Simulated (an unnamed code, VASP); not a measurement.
## SbPd: VASP beside the unnamed code

Aim: how closely do two programs agree when they are given the same cell, functional and k mesh?

Main program and level: unnamed code; plane waves, with VASP 6.6.1 beside it; relaxation of cell and atoms at r2SCAN with rVV10.

## (1) The structure

It takes space group P6_3/mmc (No. 194, hexagonal). Conventional cell: a = 4.116 Å, b = 4.116 Å, c = 5.646 Å, α = 90.00°, β = 90.00°, γ = 120.00°. Nearest to Sb lie 6 Pd at 2.76 Å. Nearest to Pd lie 6 Sb at 2.76 Å and 2 Pd at 2.82 Å. Farther neighbours are not listed.

Coordinates:

```xyz
4
Lattice="4.1157 0.0000 0.0000 -2.0578 3.5643 0.0000 0.0000 0.0000 5.6464" Properties=species:S:1:pos:R:3 pbc="T T T"
Sb    2.0578    1.1881    4.2348
Sb    0.0000    2.3762    1.4116
Pd    0.0000    0.0000    2.8232
Pd    0.0000    0.0000    0.0000
```

## (2) VASP: relaxation of cell and atoms, r2SCAN with rVV10

The relaxed volume is the usual yardstick between codes: its relative difference is about their pressure difference at one cell divided by the bulk modulus.

Lines of VASP's logs that name or quote its potential files are left out.

Contents of INCAR:

```
SYSTEM = SbPd
PREC = Accurate
ENCUT = 450
EDIFF = 1E-06
NELM = 100
ISMEAR = 1
SIGMA = 0.15
LREAL = .FALSE.
ALGO = Normal
METAGGA = R2SCAN
LUSE_VDW = .TRUE.
IVDW_NL = 2
BPARAM = 11.95
CPARAM = 0.0093
LASPH = .TRUE.
NBANDS = 21
LORBIT = 11
LWAVE = .FALSE.
LCHARG = .FALSE.
KPAR = 8
IBRION = 2
NSW = 50
ISIF = 3
EDIFFG = -0.006
```

Contents of POSCAR:

```
SbPd
1.0
    4.1156521292      0.0000000000      0.0000000000
   -2.0578260646      3.5642592970      0.0000000000
    0.0000000000      0.0000000000      5.6463600360
Sb Pd
2 2
Direct
    0.6666666667      0.3333333333      0.7500000000
    0.3333333333      0.6666666667      0.2500000000
    0.0000000000      0.0000000000      0.5000000000
    0.0000000000      0.0000000000      0.0000000000
```

Contents of KPOINTS:

```
Automatic mesh
0
Gamma
12 12 6
0 0 0
```

The projector-augmented-wave data sets are Sb and Pd (PBE family, release 64).

Launch:

```console
mpirun -np 8 vasp_std
```

Numbers of over 12 decimals in the logs are rounded to 6 here.

Log:

```text
[banner, memory and clock lines left out]
running    8 mpi-ranks, on    1 nodes
 distrk:  each k-point on    1 cores,    8 groups
 distr:  one band on    1 cores,    1 groups

 POSCAR found type information on POSCAR SbPd
 POSCAR found :  2 types and       4 ions
|                                                                             |
|           W    W    AA    RRRRR   N    N  II  N    N   GGGG   !!!           |
|           W    W   A  A   R    R  NN   N  II  NN   N  G    G  !!!           |
|           W    W  A    A  R    R  N N  N  II  N N  N  G       !!!           |
|           W WW W  AAAAAA  RRRRR   N  N N  II  N  N N  G  GGG   !            |
|           WW  WW  A    A  R   R   N   NN  II  N   NN  G    G                |
|           W    W  A    A  R    R  N    N  II  N    N   GGGG   !!!           |
|                                                                             |
|     For optimal performance we recommend to set                             |
|       NCORE = 2 up to number-of-cores-per-socket                            |
|     NCORE specifies how many cores store one orbital (NPAR=cpu/NCORE).      |
|     This setting can greatly improve the performance of VASP for DFT.       |
|     The default, NCORE=1 might be grossly inefficient on modern             |
|     multi-core architectures or massively parallel machines. Do your        |
|     Unfortunately you need to use the default for GW and RPA                |
|     calculations (for HF NCORE is supported but not extensively tested      |
|     yet).                                                                   |
|                                                                             |

|                                                                             |
|               ----> ADVICE to this user running VASP <----                  |
|                                                                             |
|     You have switched on vdW-DFT.                                           |
|     This routine was written and supplied by Jiri Klimes. We recommend      |
|     that you carefully read and cite the following publications:            |
|       J. Klimes, D.R. Bowler, A. Michelides                                 |
|          J. Phys.: Cond Matt. 22 022201 (2010)                              |
|       J. Klimes, D.R. Bowler, A. Michelides                                 |
|          Phys. Rev. B. 83, 195131 (2011)                                    |
|     and references therein.                                                 |
|                                                                             |

|                                                                             |
|               ----> ADVICE to this user running VASP <----                  |
|                                                                             |
|     You enforced a specific xc type in the INCAR file but a different       |
|     [... a line on the potential file left out ...]
|     I HOPE YOU KNOW WHAT YOU ARE DOING!                                     |
|                                                                             |

 LDA part: xc-table for (None), standard interpolation
 POSCAR, INCAR and KPOINTS ok, starting setup
 FFT: planning ... GRIDC
 FFT: planning ... GRID_SOFT
 FFT: planning ... GRID
 WAVECAR not read
 entering main loop
       N       E                     dE             d eps       ncg     rms          rms(c)
Total rVV10 correction in eV:      0.8772969    46.6457724
Total rVV10 correction in eV:      0.8772969    46.6457724
Total rVV10 correction in eV:      0.8772969    46.6457724
Total rVV10 correction in eV:      0.8772969    46.6457724
Total rVV10 correction in eV:      0.8772969    46.6457724
Total rVV10 correction in eV:      0.8772969    46.6457724
Total rVV10 correction in eV:      0.8772969    46.6457724
Total rVV10 correction in eV:      0.8772969    46.6457724
DAV:   1     0.778967357458E+02    0.77897E+02   -0.11906E+04  3192   0.115E+03
DAV:   2    -0.988246187866E+02   -0.17672E+03   -0.16745E+03  3593   0.250E+02
DAV:   3    -0.105287609225E+03   -0.64630E+01   -0.63327E+01  3751   0.513E+01
DAV:   4    -0.105375327554E+03   -0.87718E-01   -0.87651E-01  3659   0.626E+00
DAV:   5    -0.105377563454E+03   -0.22359E-02   -0.22358E-02  3784   0.105E+00    0.102E+01
Total rVV10 correction in eV:      0.8552296    46.6457710
Total rVV10 correction in eV:      0.8552296    46.6457710
[...]
Total rVV10 correction in eV:      0.8461827    46.6457705
Total rVV10 correction in eV:      0.8461827    46.6457705
Total rVV10 correction in eV:      0.8461827    46.6457705
Total rVV10 correction in eV:      0.8461827    46.6457705
Total rVV10 correction in eV:      0.8461827    46.6457705
Total rVV10 correction in eV:      0.8461827    46.6457705
Total rVV10 correction in eV:      0.8461827    46.6457705
DAV:   7    -0.982056794881E+02    0.50973E-05   -0.18284E-05  3285   0.421E-02    0.310E-03
Total rVV10 correction in eV:      0.8461803    46.6457705
Total rVV10 correction in eV:      0.8461803    46.6457705
Total rVV10 correction in eV:      0.8461803    46.6457705
Total rVV10 correction in eV:      0.8461803    46.6457705
Total rVV10 correction in eV:      0.8461803    46.6457705
[...]
Total rVV10 correction in eV:      0.8463537    46.6457705
Total rVV10 correction in eV:      0.8463537    46.6457705
Total rVV10 correction in eV:      0.8463537    46.6457705
Total rVV10 correction in eV:      0.8463537    46.6457705
Total rVV10 correction in eV:      0.8463537    46.6457705
Total rVV10 correction in eV:      0.8463537    46.6457705
Total rVV10 correction in eV:      0.8463537    46.6457705
Total rVV10 correction in eV:      0.8463537    46.6457705
DAV:   2    -0.982056841824E+02    0.25300E-04   -0.15963E-04  3322   0.131E-01    0.156E-02
Total rVV10 correction in eV:      0.8463351    46.6457705
Total rVV10 correction in eV:      0.8463351    46.6457705
Total rVV10 correction in eV:      0.8463351    46.6457705
Total rVV10 correction in eV:      0.8463351    46.6457705
Total rVV10 correction in eV:      0.8463351    46.6457705
Total rVV10 correction in eV:      0.8463351    46.6457705
Total rVV10 correction in eV:      0.8463351    46.6457705
Total rVV10 correction in eV:      0.8463351    46.6457705
DAV:   3    -0.982056798434E+02    0.43390E-05   -0.12782E-05  3332   0.376E-02    0.587E-03
Total rVV10 correction in eV:      0.8463576    46.6457705
Total rVV10 correction in eV:      0.8463576    46.6457705
Total rVV10 correction in eV:      0.8463576    46.6457705
Total rVV10 correction in eV:      0.8463576    46.6457705
Total rVV10 correction in eV:      0.8463576    46.6457705
Total rVV10 correction in eV:      0.8463576    46.6457705
Total rVV10 correction in eV:      0.8463576    46.6457705
Total rVV10 correction in eV:      0.8463576    46.6457705
DAV:   4    -0.982056790569E+02    0.78655E-06   -0.18230E-06  2630   0.654E-03
Total rVV10 correction in eV:      0.8463735    46.6457705
Total rVV10 correction in eV:      0.8463735    46.6457705
Total rVV10 correction in eV:      0.8463735    46.6457705
Total rVV10 correction in eV:      0.8463735    46.6457705
Total rVV10 correction in eV:      0.8463735    46.6457705
Total rVV10 correction in eV:      0.8463735    46.6457705
Total rVV10 correction in eV:      0.8463735    46.6457705
Total rVV10 correction in eV:      0.8463735    46.6457705
Total rVV10 correction in eV:      0.8463638    46.6457705
Total rVV10 correction in eV:      0.8463638    46.6457705
Total rVV10 correction in eV:      0.8463638    46.6457705
Total rVV10 correction in eV:      0.8463638    46.6457705
Total rVV10 correction in eV:      0.8463638    46.6457705
Total rVV10 correction in eV:      0.8463638    46.6457705
Total rVV10 correction in eV:      0.8463638    46.6457705
Total rVV10 correction in eV:      0.8463638    46.6457705
   4 F= -.98205679E+02 E0= -.98205832E+02  d E =-.676584E-02
 curvature:  -0.23 expect dE=-0.969E-05 dE for cont linesearch -0.508E-07
 ZBRENT: accuracy reached
 trial: gam=-0.00131 g(F)=  0.258E-49 g(S)=  0.423E-04 ort = 0.802E-04 (trialstep = 0.890E+00)
 search vector abs. value=  0.422E-04
 bond charge predicted
       N       E                     dE             d eps       ncg     rms          rms(c)
Total rVV10 correction in eV:      0.8463838    46.6457705
Total rVV10 correction in eV:      0.8463838    46.6457705
Total rVV10 correction in eV:      0.8463838    46.6457705
Total rVV10 correction in eV:      0.8463838    46.6457705
Total rVV10 correction in eV:      0.8463838    46.6457705
Total rVV10 correction in eV:      0.8463838    46.6457705
Total rVV10 correction in eV:      0.8463838    46.6457705
Total rVV10 correction in eV:      0.8463838    46.6457705
DAV:   1    -0.982057501805E+02   -0.70337E-04   -0.29441E-03  3392   0.375E-01    0.373E-02
Total rVV10 correction in eV:      0.8463746    46.6457705
Total rVV10 correction in eV:      0.8463746    46.6457705
Total rVV10 correction in eV:      0.8463746    46.6457705
Total rVV10 correction in eV:      0.8463746    46.6457705
Total rVV10 correction in eV:      0.8463746    46.6457705
Total rVV10 correction in eV:      0.8463746    46.6457705
Total rVV10 correction in eV:      0.8463746    46.6457705
Total rVV10 correction in eV:      0.8463746    46.6457705
DAV:   2    -0.982057139287E+02    0.36252E-04   -0.40306E-05  3462   0.536E-02    0.198E-02
Total rVV10 correction in eV:      0.8464026    46.6457705
Total rVV10 correction in eV:      0.8464026    46.6457705
Total rVV10 correction in eV:      0.8464026    46.6457705
Total rVV10 correction in eV:      0.8464026    46.6457705
Total rVV10 correction in eV:      0.8464026    46.6457705
Total rVV10 correction in eV:      0.8464026    46.6457705
Total rVV10 correction in eV:      0.8464026    46.6457705
Total rVV10 correction in eV:      0.8464026    46.6457705
DAV:   3    -0.982057068302E+02    0.70985E-05   -0.18060E-05  3662   0.350E-02    0.706E-03
Total rVV10 correction in eV:      0.8463967    46.6457705
Total rVV10 correction in eV:      0.8463967    46.6457705
Total rVV10 correction in eV:      0.8463967    46.6457705
Total rVV10 correction in eV:      0.8463967    46.6457705
Total rVV10 correction in eV:      0.8463967    46.6457705
Total rVV10 correction in eV:      0.8463967    46.6457705
Total rVV10 correction in eV:      0.8463967    46.6457705
Total rVV10 correction in eV:      0.8463967    46.6457705
DAV:   4    -0.982057063714E+02    0.45886E-06   -0.25941E-06  2886   0.131E-02
Total rVV10 correction in eV:      0.8463959    46.6457705
Total rVV10 correction in eV:      0.8463959    46.6457705
Total rVV10 correction in eV:      0.8463959    46.6457705
Total rVV10 correction in eV:      0.8463959    46.6457705
Total rVV10 correction in eV:      0.8463959    46.6457705
Total rVV10 correction in eV:      0.8463959    46.6457705
Total rVV10 correction in eV:      0.8463959    46.6457705
Total rVV10 correction in eV:      0.8463959    46.6457705
Total rVV10 correction in eV:      0.8463966    46.6457705
Total rVV10 correction in eV:      0.8463966    46.6457705
Total rVV10 correction in eV:      0.8463966    46.6457705
Total rVV10 correction in eV:      0.8463966    46.6457705
Total rVV10 correction in eV:      0.8463966    46.6457705
Total rVV10 correction in eV:      0.8463966    46.6457705
Total rVV10 correction in eV:      0.8463966    46.6457705
Total rVV10 correction in eV:      0.8463966    46.6457705
   5 F= -.98205706E+02 E0= -.98205842E+02  d E =-.273145E-04
 trial-energy change:   -0.000027  1 .order   -0.000028   -0.000038   -0.000018
 step:   1.7246(harm=  1.7246)  dis= 0.00000  next Energy=   -98.205715 (dE=-0.364E-04)
 reached required accuracy - stopping structural energy minimisation
```

From OUTCAR (step 2):

```text
ion  position               nearest neighbor table
   1  0.667  0.333  0.750-   3 2.76   4 2.76   3 2.76   4 2.76   3 2.76   4 2.76   2 3.69   2 3.69
                             2 3.69   2 3.69   2 3.69   2 3.69
   2  0.333  0.667  0.250-   3 2.76   4 2.76   3 2.76   4 2.76   3 2.76   4 2.76   1 3.69   1 3.69
                             1 3.69   1 3.69   1 3.69   1 3.69
   3  0.000  0.000  0.500-   1 2.76   2 2.76   2 2.76   1 2.76   1 2.76   2 2.76   4 2.82   4 2.82

  LATTYP: Found a hexagonal cell.
 ALAT       =     4.1156521292
 C/A-ratio  =     1.3719235394

 Subroutine GETGRP returns: Found 24 space group operations
 (whereof 12 operations were pure point group operations)

The static configuration has the point symmetry D_3d.
 The point group associated with its full space group is D_6h.

 Found     76 irreducible k-points:

   k-points           NKPTS =     76   k-points in BZ     NKDIM =     76   number of bands    NBANDS=     21

   dimension x,y,z NGX =    28 NGY =   28 NGZ =   40
   dimension x,y,z NGXF=    56 NGYF=   56 NGZF=   80

   ENCUT  =  450.0 eV  33.07 Ry    5.75 a.u.   7.12  7.12  9.77*2*pi/ulx,y,z

   NELECT =      30.0000    total number of electrons

 k-points in reciprocal lattice and weights: Automatic mesh
   0.00000000  0.00000000  0.00000000       0.001
   0.08333333  0.00000000  0.00000000       0.007
   0.16666667  0.00000000  0.00000000       0.007
   0.25000000  0.00000000  0.00000000       0.007
   0.33333333  0.00000000  0.00000000       0.007
   0.41666667  0.00000000  0.00000000       0.007
   0.50000000  0.00000000  0.00000000       0.003
   0.08333333  0.08333333  0.00000000       0.007
   0.16666667  0.08333333  0.00000000       0.014
[...]
0.33333333  0.25000000  0.50000000       0.014
   0.33333333  0.33333333  0.50000000       0.002

 average (electrostatic) potential at core
       1 -88.8489       2 -88.8489       3 -76.6879       4 -76.6879

 E-fermi :   9.3286

 k-point     1 :       0.0000    0.0000    0.0000
  band No.  band energies     occupation
    ...
      9       5.7968      2.00000
     10       5.7968      2.00000
     11       6.8468      2.00000
     12       6.8468      2.00000
     13       9.1191      2.06375
     14       9.8761     -0.00000
     15       9.8761     -0.00000
     16      12.0422     -0.00000
     17      12.5615      0.00000
     18      12.5615      0.00000
    ...

 k-point     2 :       0.0833    0.0000    0.0000
  band No.  band energies     occupation
    ...
     10       5.8226      2.00000
     11       6.8334      2.00000
     12       6.8470      2.00000
     13       9.0816      2.04179
     14       9.3259      1.03149
     15       9.6824     -0.00426
     16      11.8200     -0.00000
     17      12.0928     -0.00000
     18      12.5840      0.00000
     19      13.6740      0.00000
    ...

 k-point     3 :       0.1667    0.0000    0.0000
  band No.  band energies     occupation
    ...
     11       6.8012      2.00000
     12       6.8479      2.00000
     13       8.2466      2.00000
     14       8.9587      2.00269
     15       9.1737      2.05647
     16      11.0650     -0.00000
     17      12.1252     -0.00000
     18      12.7067      0.00000
     19      14.0976      0.00000
     20      15.7479      0.00000
    ...

  Total       -0.0219484     -0.0219484      0.0137205      0.0000000     -0.0000000      0.0000000
  in kB       -0.4307852     -0.4307852      0.2692942      0.0000000     -0.0000000      0.0000000
  external PRESSURE =      -0.1974254 kB  Pullay stress =       0.0000000 kB

  energy-cutoff  :      450.00
  volume of cell :       81.63
      direct lattice vectors                 reciprocal lattice vectors
     4.093746301  0.000000000  0.000000000     0.244275030  0.141032254  0.000000000
    -2.046873151  3.545288293 -0.000000000    -0.000000000  0.282064509 -0.000000000
    -0.000000000  0.000000000  5.624445468    -0.000000000  0.000000000  0.177795305

 POSITION                                       TOTAL-FORCE (eV/Angst)
 -----------------------------------------------------------------------------------
      2.04687      1.18176      4.21833         0.000000     -0.000000      0.000000
     -0.00000      2.36353      1.40611        -0.000000      0.000000      0.000000
      4.09375      0.00000      2.81222         0.000000     -0.000000      0.000000
     -0.00000      0.00000      5.62445        -0.000000     -0.000000      0.000000
 -----------------------------------------------------------------------------------
    total drift:                               -0.000000      0.000000      0.000000

  FREE ENERGIE OF THE ION-ELECTRON SYSTEM (eV)
  ---------------------------------------------------
  free  energy   TOTEN  =       -98.2057063714 eV

  energy  without entropy=      -98.2061119058  energy(sigma->0) =      -98.20584155

 reached required accuracy - stopping structural energy minimisation

 total charge
# of ion       s       p       d       tot
------------------------------------------
    1        1.131   1.173   0.062   2.366
    2        1.131   1.173   0.062   2.366
    3        0.498   0.521   8.593   9.611
    4        0.498   0.521   8.593   9.611
--------------------------------------------------
tot          3.258   3.387  17.310  23.954

[... 3 further parts left out ...]
```

CONTCAR:

```
SbPd
   1.00000000000000
     4.0937463011767177    0.0000000000000000    0.0000000000000000
    -2.0468731505883588    3.5452882934413310   -0.0000000000000000
    -0.0000000000000000    0.0000000000000000    5.6244454679516913
  Sb              Pd
     2     2
Direct
     0.6666666667000030    0.3333333332999970    0.7500000000000000
     0.3333333332999970    0.6666666667000030    0.2500000000000000
     1.0000000000000000    0.0000000000000000    0.5000000000000000
     0.0000000000000000    0.0000000000000000    1.0000000000000000
```

[end of part 1 of 2]

[Lines on the potential files, build, host, timing and source positions are cut from VASP's logs without a mark.]

[Logs are printed without paths, hosts, clocks, repeated set-up lines and the standing remarks that a program may print on its own settings, such as how far it seeks lower states.]

[Hosts, paths, dates, database ids (printed as entryN), source tags and the programs' standing remarks are cut or masked in the printed files.]
